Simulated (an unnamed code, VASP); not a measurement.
# NaCl: VASP beside the unnamed code, part 2 of 2

One calculation is typed for both programs; each brings its own data sets and cutoff. How far apart do they land?  The cell comes out of the VASP series on this material, whose earlier steps may have relaxed, scaled or displaced it; both programs get it as it stands.

VASP 6.6.1 and the unnamed code.

So far: Starting point; the unnamed code: zone-centre phonons, PBEsol.

## (3) VASP: zone-centre phonons, PBEsol

Level of this step: PBEsol; plane waves and PAW (Na_pv, Cl) (VASP).

The same cell, functional and mesh now go to VASP, with its own data sets and cutoff.

Lines of VASP's logs that name or quote its potential files are left out.

File INCAR:

```
SYSTEM = NaCl
PREC = Accurate
ENCUT = 400
EDIFF = 1E-08
NELM = 100
ISMEAR = 0
SIGMA = 0.02
LREAL = .FALSE.
ALGO = Normal
GGA = PS
NBANDS = 13
LORBIT = 11
LWAVE = .FALSE.
LCHARG = .FALSE.
KPAR = 4
IBRION = 8
LEPSILON = .TRUE.
```

File POSCAR:

```
NaCl
1.0
    3.5021900000      0.0000000000      0.0000000000
    0.0000000000      3.5021900000      0.0000000000
    0.0000000000      0.0000000000      3.5021900000
Na Cl
1 1
Direct
    0.0000000000      0.0000000000      0.0000000000
    0.5000000000      0.5000000000      0.5000000000
```

File KPOINTS:

```
Automatic mesh
0
Gamma
12 12 12
0 0 0
```

Potentials, in the order of the species: Na_pv and Cl (PBE family, release 64).

Command:

```
> mpirun -np 4 vasp_std
```

Numbers of over 12 decimals in the logs are rounded to 6 here.

What it wrote:

```text
[banner, memory and clock lines left out]
running    4 mpi-ranks, on    1 nodes
 distrk:  each k-point on    1 cores,    4 groups
 distr:  one band on    1 cores,    1 groups

 POSCAR found type information on POSCAR NaCl
 POSCAR found :  2 types and       2 ions
|                                                                             |
|               ----> ADVICE to this user running VASP <----                  |
|                                                                             |
|     You enforced a specific xc type in the INCAR file but a different       |
|     [... a line on the potential file left out ...]
|     I HOPE YOU KNOW WHAT YOU ARE DOING!                                     |
|                                                                             |

 LDA part: xc-table for (Slater+PW92), standard interpolation
 POSCAR, INCAR and KPOINTS ok, starting setup
 FFT: planning ... GRIDC
 FFT: planning ... GRID_SOFT
 FFT: planning ... GRID
 WAVECAR not read
 entering main loop
       N       E                     dE             d eps       ncg     rms          rms(c)
DAV:   1     0.870148994068E+02    0.87015E+02   -0.63232E+03  2221   0.921E+02
DAV:   2    -0.718278221304E-01   -0.87087E+02   -0.79662E+02  2431   0.242E+02
DAV:   3    -0.682958377018E+01   -0.67578E+01   -0.67187E+01  2774   0.679E+01
DAV:   4    -0.693545872082E+01   -0.10587E+00   -0.10583E+00  2394   0.934E+00
DAV:   5    -0.693782903395E+01   -0.23703E-02   -0.23702E-02  2729   0.139E+00    0.212E+00
DAV:   6    -0.674993898659E+01    0.18789E+00   -0.26846E-01  2709   0.386E+00    0.142E+00
DAV:   7    -0.672414347099E+01    0.25796E-01   -0.74925E-02  2991   0.193E+00    0.950E-01
DAV:   8    -0.672311936748E+01    0.10241E-02   -0.87565E-03  2324   0.935E-01    0.350E-01
DAV:   9    -0.672294482254E+01    0.17454E-03   -0.36947E-04  2584   0.150E-01    0.190E-01
DAV:  10    -0.672296696824E+01   -0.22146E-04   -0.22129E-04  2389   0.918E-02    0.233E-02
DAV:  11    -0.672296371392E+01    0.32543E-05   -0.12522E-05  2544   0.274E-02    0.609E-03
DAV:  12    -0.672296377579E+01   -0.61867E-07   -0.10075E-06  2399   0.692E-03    0.537E-03
DAV:  13    -0.672296396906E+01   -0.19328E-06   -0.74987E-08  2634   0.181E-03    0.223E-04
DAV:  14    -0.672296395962E+01    0.94421E-08   -0.21154E-09  1507   0.589E-04
   1 F= -.67229640E+01 E0= -.67229640E+01  d E =-.324176E-17
 Linear response reoptimize wavefunctions to high precision
DAV:   1    -0.672296395923E+01    0.38858E-09   -0.17330E-10  1782   0.144E-04
DAV:   2    -0.672296395924E+01   -0.59117E-11   -0.22458E-11  1302   0.595E-05
 Linear response G [H, r] |phi>, progress :
  Direction:   1
       N       E                     dE             d eps       ncg     rms
RMM:   1    -0.398450872844E+02   -0.39845E+02   -0.20872E+02  4139   0.105E+02
RMM:   2    -0.402308272588E+02   -0.38574E+00   -0.49725E+00  4415   0.181E+01
RMM:   3    -0.402792370472E+02   -0.48410E-01   -0.20451E-01  4366   0.350E+00
RMM:   4    -0.402806323553E+02   -0.13953E-02   -0.93280E-03  4301   0.719E-01
RMM:   5    -0.402809021491E+02   -0.26979E-03   -0.77104E-04  4416   0.194E-01
RMM:   6    -0.402809142007E+02   -0.12052E-04   -0.24355E-05  4405   0.513E-02
RMM:   7    -0.402809179291E+02   -0.37284E-05   -0.36960E-06  4491   0.175E-02
RMM:   8    -0.402809182737E+02   -0.34463E-06    0.56673E-06  4314   0.755E-03
RMM:   9    -0.402809186584E+02   -0.38473E-06   -0.28288E-07  4017   0.324E-03
RMM:  10    -0.402809182802E+02    0.37822E-06    0.11176E-05  3607   0.164E-03
RMM:  11    -0.402809190584E+02   -0.77818E-06   -0.18878E-05  3106   0.111E-03
RMM:  12    -0.402809187734E+02    0.28503E-06   -0.12515E-05  2668   0.932E-04
RMM:  13    -0.402809185569E+02    0.21642E-06   -0.48103E-05  2426   0.858E-04
RMM:  14    -0.402809185107E+02    0.46247E-07   -0.40858E-05  2188   0.841E-04
RMM:  15    -0.402809185105E+02    0.19141E-09   -0.50493E-05  1984   0.830E-04
RMM:  16    -0.402809185954E+02   -0.84857E-07   -0.31074E-05  1892   0.830E-04
 Linear response G [H, r] |phi>, progress :
  Direction:   2
       N       E                     dE             d eps       ncg     rms
RMM:   1    -0.413085965332E+02   -0.41309E+02   -0.22592E+02  3980   0.107E+02
RMM:   2    -0.428557201307E+02   -0.15471E+01   -0.48159E+00  4470   0.184E+01
RMM:   3    -0.429420210710E+02   -0.86301E-01   -0.24639E-01  4410   0.367E+00
RMM:   4    -0.429437391962E+02   -0.17181E-02   -0.86089E-03  4321   0.788E-01
RMM:   5    -0.429441444065E+02   -0.40521E-03   -0.11883E-03  4452   0.222E-01
RMM:   6    -0.429441604278E+02   -0.16021E-04   -0.41107E-05  4440   0.605E-02
RMM:   7    -0.429441675508E+02   -0.71230E-05   -0.30626E-05  4522   0.203E-02
RMM:   8    -0.429441678787E+02   -0.32788E-06   -0.16449E-05  4360   0.845E-03
RMM:   9    -0.429441683712E+02   -0.49249E-06   -0.18826E-05  4064   0.316E-03
[...]
RMM:  14    -0.481200763218E+02   -0.46280E-07   -0.89300E-06  2087   0.731E-04
RMM:  15    -0.481200764134E+02   -0.91649E-07    0.26627E-06  1967   0.717E-04
RMM:  16    -0.481200767360E+02   -0.32254E-06   -0.15489E-05  1899   0.716E-04
 Linear response to external field (no local field effect), progress :
  Direction:   1
       N       E                     dE             d eps       ncg     rms          rms(c)
[...]
RMM:   7    -0.231519387711E+00   -0.51145E-03   -0.18479E-05  8674   0.262E-02    0.456E-03
RMM:   8    -0.231621387180E+00   -0.10200E-03   -0.17583E-06  9981   0.851E-03    0.929E-04
RMM:   9    -0.231616115172E+00    0.52720E-05   -0.68869E-08 10325   0.215E-03    0.255E-04
RMM:  10    -0.231614279701E+00    0.18355E-05    0.91546E-09 10234   0.663E-04    0.233E-05
RMM:  11    -0.231614326839E+00   -0.47138E-07    0.21215E-08  9025   0.206E-04    0.213E-05
RMM:  12    -0.231613982941E+00    0.34390E-06    0.36138E-09  5993   0.947E-05    0.615E-06
 change of polarisation eV/A/(eV/A) component  1 :     0.415    -0.028    -0.025
 dielectric tensor                  component  1 :     2.748    -0.120    -0.106
 Linear response to external field, progress :
  Direction:   2
       N       E                     dE             d eps       ncg     rms          rms(c)
RMM:   1    -0.212552157050E+00   -0.21255E+00   -0.50399E-01  7561   0.424E+00
RMM:   2    -0.243106340168E+00   -0.30554E-01   -0.18266E-02 10492   0.822E-01    0.107E+00
RMM:   3    -0.216034427607E+00    0.27072E-01   -0.34895E-02  9584   0.747E-01    0.515E-01
RMM:   4    -0.221597627807E+00   -0.55632E-02   -0.17593E-02  9469   0.588E-01    0.174E-01
RMM:   5    -0.231110290693E+00   -0.95127E-02   -0.79954E-04  9459   0.225E-01    0.402E-02
RMM:   6    -0.231007202010E+00    0.10309E-03   -0.34571E-05 10306   0.401E-02    0.241E-02
RMM:   7    -0.231520466102E+00   -0.51326E-03   -0.18172E-05  8668   0.260E-02    0.447E-03
RMM:   8    -0.231621153802E+00   -0.10069E-03   -0.16975E-06  9987   0.843E-03    0.925E-04
RMM:   9    -0.231616265625E+00    0.48882E-05   -0.75977E-08 10311   0.213E-03    0.257E-04
RMM:  10    -0.231614280558E+00    0.19851E-05   -0.37343E-08 10254   0.659E-04    0.232E-05
RMM:  11    -0.231614319086E+00   -0.38528E-07   -0.72936E-08  9016   0.206E-04    0.200E-05
RMM:  12    -0.231613976414E+00    0.34267E-06   -0.81843E-09  5958   0.948E-05    0.599E-06
 change of polarisation eV/A/(eV/A) component  2 :    -0.029     0.415    -0.025
 dielectric tensor                  component  2 :    -0.121     2.748    -0.105
 Linear response to external field, progress :
  Direction:   3
       N       E                     dE             d eps       ncg     rms          rms(c)
RMM:   1    -0.212562751527E+00   -0.21256E+00   -0.50410E-01  7565   0.424E+00
RMM:   2    -0.243106376646E+00   -0.30544E-01   -0.18266E-02 10495   0.822E-01    0.107E+00
RMM:   3    -0.216034319016E+00    0.27072E-01   -0.34872E-02  9585   0.747E-01    0.515E-01
RMM:   4    -0.221598091699E+00   -0.55638E-02   -0.17592E-02  9471   0.588E-01    0.174E-01
RMM:   5    -0.231110239132E+00   -0.95121E-02   -0.80002E-04  9460   0.225E-01    0.402E-02
RMM:   6    -0.231007140240E+00    0.10310E-03   -0.34695E-05 10298   0.402E-02    0.241E-02
RMM:   7    -0.231520058174E+00   -0.51292E-03   -0.18337E-05  8676   0.261E-02    0.451E-03
RMM:   8    -0.231621194868E+00   -0.10114E-03   -0.17287E-06  9991   0.846E-03    0.927E-04
RMM:   9    -0.231616197943E+00    0.49969E-05   -0.84121E-08 10325   0.213E-03    0.255E-04
RMM:  10    -0.231614273225E+00    0.19247E-05   -0.34067E-08 10257   0.659E-04    0.230E-05
RMM:  11    -0.231614308732E+00   -0.35507E-07    0.37078E-08  8981   0.207E-04    0.201E-05
RMM:  12    -0.231613967938E+00    0.34079E-06    0.57988E-09  5945   0.949E-05    0.593E-06
 change of polarisation eV/A/(eV/A) component  3 :    -0.026    -0.028     0.415
 dielectric tensor                  component  3 :    -0.108    -0.118     2.748
 Linear response DOF=           2
 Linear response progress:
  Degree of freedom:   1/  2
       N       E                     dE             d eps       ncg     rms          rms(c)
RMM:   1    -0.158502805207E+00   -0.15850E+00   -0.38238E-01  5639   0.539E+00
RMM:   2    -0.162183791268E+00   -0.36810E-02   -0.19332E-02  8192   0.988E-01    0.226E-02
RMM:   3    -0.162322960963E+00   -0.13917E-03   -0.43748E-04  9314   0.152E-01    0.108E-02
RMM:   4    -0.162379406801E+00   -0.56446E-04   -0.27891E-05 10149   0.414E-02    0.275E-03
RMM:   5    -0.162390436055E+00   -0.11029E-04   -0.17824E-06 10481   0.110E-02    0.144E-03
RMM:   6    -0.162403679658E+00   -0.13244E-04   -0.21742E-07 10063   0.360E-03    0.355E-04
RMM:   7    -0.162404802058E+00   -0.11224E-05   -0.47443E-08 10840   0.133E-03    0.260E-04
RMM:   8    -0.162406009692E+00   -0.12076E-05   -0.12100E-08 10254   0.574E-04    0.243E-05
RMM:   9    -0.162406086061E+00   -0.76369E-07    0.69140E-09 11160   0.238E-04    0.215E-05
RMM:  10    -0.162406106868E+00   -0.20807E-07    0.11550E-08 10827   0.130E-04    0.114E-05
RMM:  11    -0.162406079006E+00    0.27862E-07    0.18605E-08 11181   0.800E-05    0.514E-06
RMM:  12    -0.162406083426E+00   -0.44203E-08    0.82468E-09 10326   0.540E-05    0.494E-06
 first order change of Fermi-energy   0.69247E-04
 force on displaced ion       1 direction 1 :  -0.274   0.000  -0.000
 Born effective charge ion    1 direction 1 :   1.188   0.000   0.000
 Linear response progress:
  Degree of freedom:   2/  2
       N       E                     dE             d eps       ncg     rms          rms(c)
RMM:   1    -0.190085421448E+00   -0.19009E+00    0.22681E-02 10227   0.225E+00
RMM:   2    -0.191015896156E+00   -0.93047E-03   -0.35691E-03  9709   0.453E-01    0.564E-02
RMM:   3    -0.191586890186E+00   -0.57099E-03   -0.20960E-04  9522   0.108E-01    0.264E-02
RMM:   4    -0.192096382914E+00   -0.50949E-03   -0.48227E-05  8732   0.510E-02    0.107E-02
RMM:   5    -0.192132941482E+00   -0.36559E-04   -0.64523E-06  9416   0.197E-02    0.437E-03
RMM:   6    -0.192118410421E+00    0.14531E-04   -0.42747E-07  9991   0.558E-03    0.273E-03
RMM:   7    -0.192118112976E+00    0.29745E-06   -0.14006E-07  8833   0.257E-03    0.791E-04
RMM:   8    -0.192114725430E+00    0.33875E-05   -0.18187E-08  9549   0.806E-04    0.331E-04
RMM:   9    -0.192111998990E+00    0.27264E-05   -0.66792E-08  9697   0.409E-04    0.941E-05
RMM:  10    -0.192111865905E+00    0.13308E-06   -0.64530E-07  9845   0.139E-04    0.219E-05
RMM:  11    -0.192112053238E+00   -0.18733E-06   -0.59007E-08 10362   0.617E-05    0.137E-05
RMM:  12    -0.192112051239E+00    0.19992E-08    0.30481E-08 10038   0.366E-05    0.173E-06
 first order change of Fermi-energy   0.30990E-03
 force on displaced ion       2 direction 1 :  -0.305   0.000  -0.000
 Born effective charge ion    2 direction 1 :  -1.188   0.000   0.000
 Born effective charges drift removed
 Linear response finished
```

OUTCAR, selected parts (step 3):

```text
ion  position               nearest neighbor table
   1  0.000  0.000  0.000-
   2  0.500  0.500  0.500-

  LATTYP: Found a simple cubic cell.
 ALAT       =     3.5021900000

 Subroutine GETGRP returns: Found 48 space group operations
 (whereof 48 operations were pure point group operations)

The static configuration has the point symmetry O_h .

 Found     84 irreducible k-points:

   k-points           NKPTS =     84   k-points in BZ     NKDIM =     84   number of bands    NBANDS=     13

   dimension x,y,z NGX =    24 NGY =   24 NGZ =   24
   dimension x,y,z NGXF=    48 NGYF=   48 NGZF=   48

   ENCUT  =  400.0 eV  29.40 Ry    5.42 a.u.   5.71  5.71  5.71*2*pi/ulx,y,z

   NELECT =      14.0000    total number of electrons

 k-points in reciprocal lattice and weights: Automatic mesh
   0.00000000  0.00000000  0.00000000       0.001
   0.08333333  0.00000000  0.00000000       0.003
   0.16666667  0.00000000  0.00000000       0.003
   0.25000000  0.00000000  0.00000000       0.003
   0.33333333  0.00000000  0.00000000       0.003
   0.41666667  0.00000000  0.00000000       0.003
   0.50000000  0.00000000  0.00000000       0.002
   0.08333333  0.08333333  0.00000000       0.007
   0.16666667  0.08333333  0.00000000       0.014
[...]
0.50000000  0.50000000  0.41666667       0.003
   0.50000000  0.50000000  0.50000000       0.001

 average (electrostatic) potential at core
       1 -47.2064       2 -93.1122

  Total       -0.3763938     -0.3763938     -0.3763938     -0.0000000     -0.0000000      0.0000000
  in kB      -14.0389286    -14.0389286    -14.0389286     -0.0000000     -0.0000000      0.0000000
  external PRESSURE =     -14.0389286 kB  Pullay stress =       0.0000000 kB

  energy-cutoff  :      400.00
  volume of cell :       42.96
      direct lattice vectors                 reciprocal lattice vectors
     3.502190000  0.000000000  0.000000000     0.285535622  0.000000000  0.000000000
     0.000000000  3.502190000  0.000000000     0.000000000  0.285535622  0.000000000
     0.000000000  0.000000000  3.502190000     0.000000000  0.000000000  0.285535622

 POSITION                                       TOTAL-FORCE (eV/Angst)
 -----------------------------------------------------------------------------------
      0.00000      0.00000      0.00000         0.000000      0.000000      0.000000
      1.75110      1.75110      1.75110         0.000000      0.000000      0.000000
 -----------------------------------------------------------------------------------
    total drift:                               -0.000000     -0.000000     -0.000000

 MACROSCOPIC STATIC DIELECTRIC TENSOR (including local field effects in DFT)
 ------------------------------------------------------
           2.748000     0.000000    -0.000000
           0.000000     2.748000    -0.000000
           0.000000     0.000000     2.748000
 ------------------------------------------------------

 PIEZOELECTRIC TENSOR (including local field effects)  for field in x, y, z        (C/m^2)
          XX          YY          ZZ          XY          YZ          ZX
  --------------------------------------------------------------------------------
  x     0.00000     0.00000     0.00000     0.00000     0.00000     0.00000
  y     0.00000     0.00000     0.00000     0.00000     0.00000     0.00000
  z     0.00000     0.00000     0.00000     0.00000     0.00000     0.00000

 BORN EFFECTIVE CHARGES (including local field effects) (in |e|, cummulative output)
 ---------------------------------------------------------------------------------
 ion    1
    1     1.18813    -0.00000     0.00000
    2    -0.00000     1.18813     0.00000
    3     0.00000     0.00000     1.18813
 ion    2
    1    -1.18813     0.00000    -0.00000
    2     0.00000    -1.18813    -0.00000
    3     0.00000    -0.00000    -1.18813

 Eigenvectors and eigenvalues of the dynamical matrix
 ----------------------------------------------------

   1 f  =    2.239255 THz    14.069651 2PiTHz   74.693492 cm-1     9.260809 meV
             X         Y         Z           dx          dy          dz
      0.000000  0.000000  0.000000    -0.000000   -0.000000   -0.761819
      1.751095  1.751095  1.751095    -0.000000   -0.000000    0.647790

   2 f  =    2.239255 THz    14.069651 2PiTHz   74.693492 cm-1     9.260809 meV
             X         Y         Z           dx          dy          dz
      0.000000  0.000000  0.000000     0.000000   -0.761819    0.000000
      1.751095  1.751095  1.751095     0.000000    0.647790    0.000000

   3 f  =    2.239255 THz    14.069651 2PiTHz   74.693492 cm-1     9.260809 meV
             X         Y         Z           dx          dy          dz
      0.000000  0.000000  0.000000     0.761819    0.000000   -0.000000
      1.751095  1.751095  1.751095    -0.647790   -0.000000    0.000000

   4 f/i=    0.059874 THz     0.376201 2PiTHz    1.997189 cm-1     0.247620 meV
             X         Y         Z           dx          dy          dz
      0.000000  0.000000  0.000000    -0.021631   -0.059467   -0.644692
      1.751095  1.751095  1.751095    -0.025439   -0.069934   -0.758176

   5 f/i=    0.059874 THz     0.376201 2PiTHz    1.997189 cm-1     0.247620 meV
             X         Y         Z           dx          dy          dz
      0.000000  0.000000  0.000000     0.009453   -0.645012    0.059179
      1.751095  1.751095  1.751095     0.011117   -0.758552    0.069596

   6 f/i=    0.059874 THz     0.376201 2PiTHz    1.997189 cm-1     0.247620 meV
             X         Y         Z           dx          dy          dz
      0.000000  0.000000  0.000000    -0.647360   -0.007432    0.022406
      1.751095  1.751095  1.751095    -0.761313   -0.008740    0.026351

 MACROSCOPIC STATIC DIELECTRIC TENSOR IONIC CONTRIBUTION
 ------------------------------------------------------
          20.527656    -0.000000     0.000000
          -0.000000    20.527656     0.000000
           0.000000     0.000000    20.527656
 ------------------------------------------------------

 ELASTIC MODULI CONTR FROM IONIC RELAXATION (kBar)
 Direction    XX          YY          ZZ          XY          YZ          ZX
 --------------------------------------------------------------------------------
 XX           0.0000      0.0000      0.0000      0.0000      0.0000      0.0000
 YY           0.0000      0.0000      0.0000      0.0000      0.0000      0.0000
 ZZ           0.0000      0.0000      0.0000      0.0000      0.0000      0.0000
 XY           0.0000      0.0000      0.0000      0.0000      0.0000      0.0000
 YZ           0.0000      0.0000      0.0000      0.0000      0.0000      0.0000
 ZX           0.0000      0.0000      0.0000      0.0000      0.0000      0.0000
 --------------------------------------------------------------------------------

 PIEZOELECTRIC TENSOR IONIC CONTR  for field in x, y, z        (C/m^2)
          XX          YY          ZZ          XY          YZ          ZX
  --------------------------------------------------------------------------------
  x     0.00000     0.00000     0.00000     0.00000     0.00000     0.00000
  y     0.00000     0.00000     0.00000     0.00000     0.00000     0.00000
  z     0.00000     0.00000     0.00000     0.00000     0.00000     0.00000
```

## (4) Side by side

Known differences besides the PAW data sets themselves: the data sets hold 16 valence electrons in the unnamed code (default PAW (the set named soft_2) files) and 14 in VASP; the cutoff is 420 eV in the unnamed code and 400 eV in VASP; the unnamed code makes its cores anew for this functional, VASP keeps those of its PBE data sets; VASP leaves aspherical gradient terms in its spheres out (LASPH is not set), the unnamed code keeps them. Total energies have different zeros and are not compared.

Both answers:

```tsv
quantity	unnamed code	VASP	difference
ε∞ xx	2.75	2.75	+0.11 %
ε∞ yy	2.75	2.75	+0.11 %
ε∞ zz	2.75	2.75	+0.11 %
Born charge of Na1 (mean of the diagonal) (e)	1.19	1.19	0.00
Born charge of Cl2 (mean of the diagonal) (e)	-1.19	-1.19	0.00
mode 4 to 6 (cm⁻¹)	74.1	74.7	-0.83 %
```

## (5) Results

* difference in mode 4 to 6 (zone-centre phonons, PBEsol): -0.83 %

In words: The difference in mode 4 to 6 is -0.83 % (zone-centre phonons, PBEsol), within the 3 % picked in this series as the mark of a large difference. How closely two codes agree says nothing of how well the functional describes the real material.

[Lines on the potential files, build, host, timing and source positions are cut from VASP's logs without a mark.]

[Logs are printed without paths, hosts, clocks, repeated set-up lines and the standing remarks that a program may print on its own settings, such as how far it seeks lower states.]

[Hosts, paths, dates, database ids (printed as entryN), source tags and the programs' standing remarks are cut or masked in the printed files.]
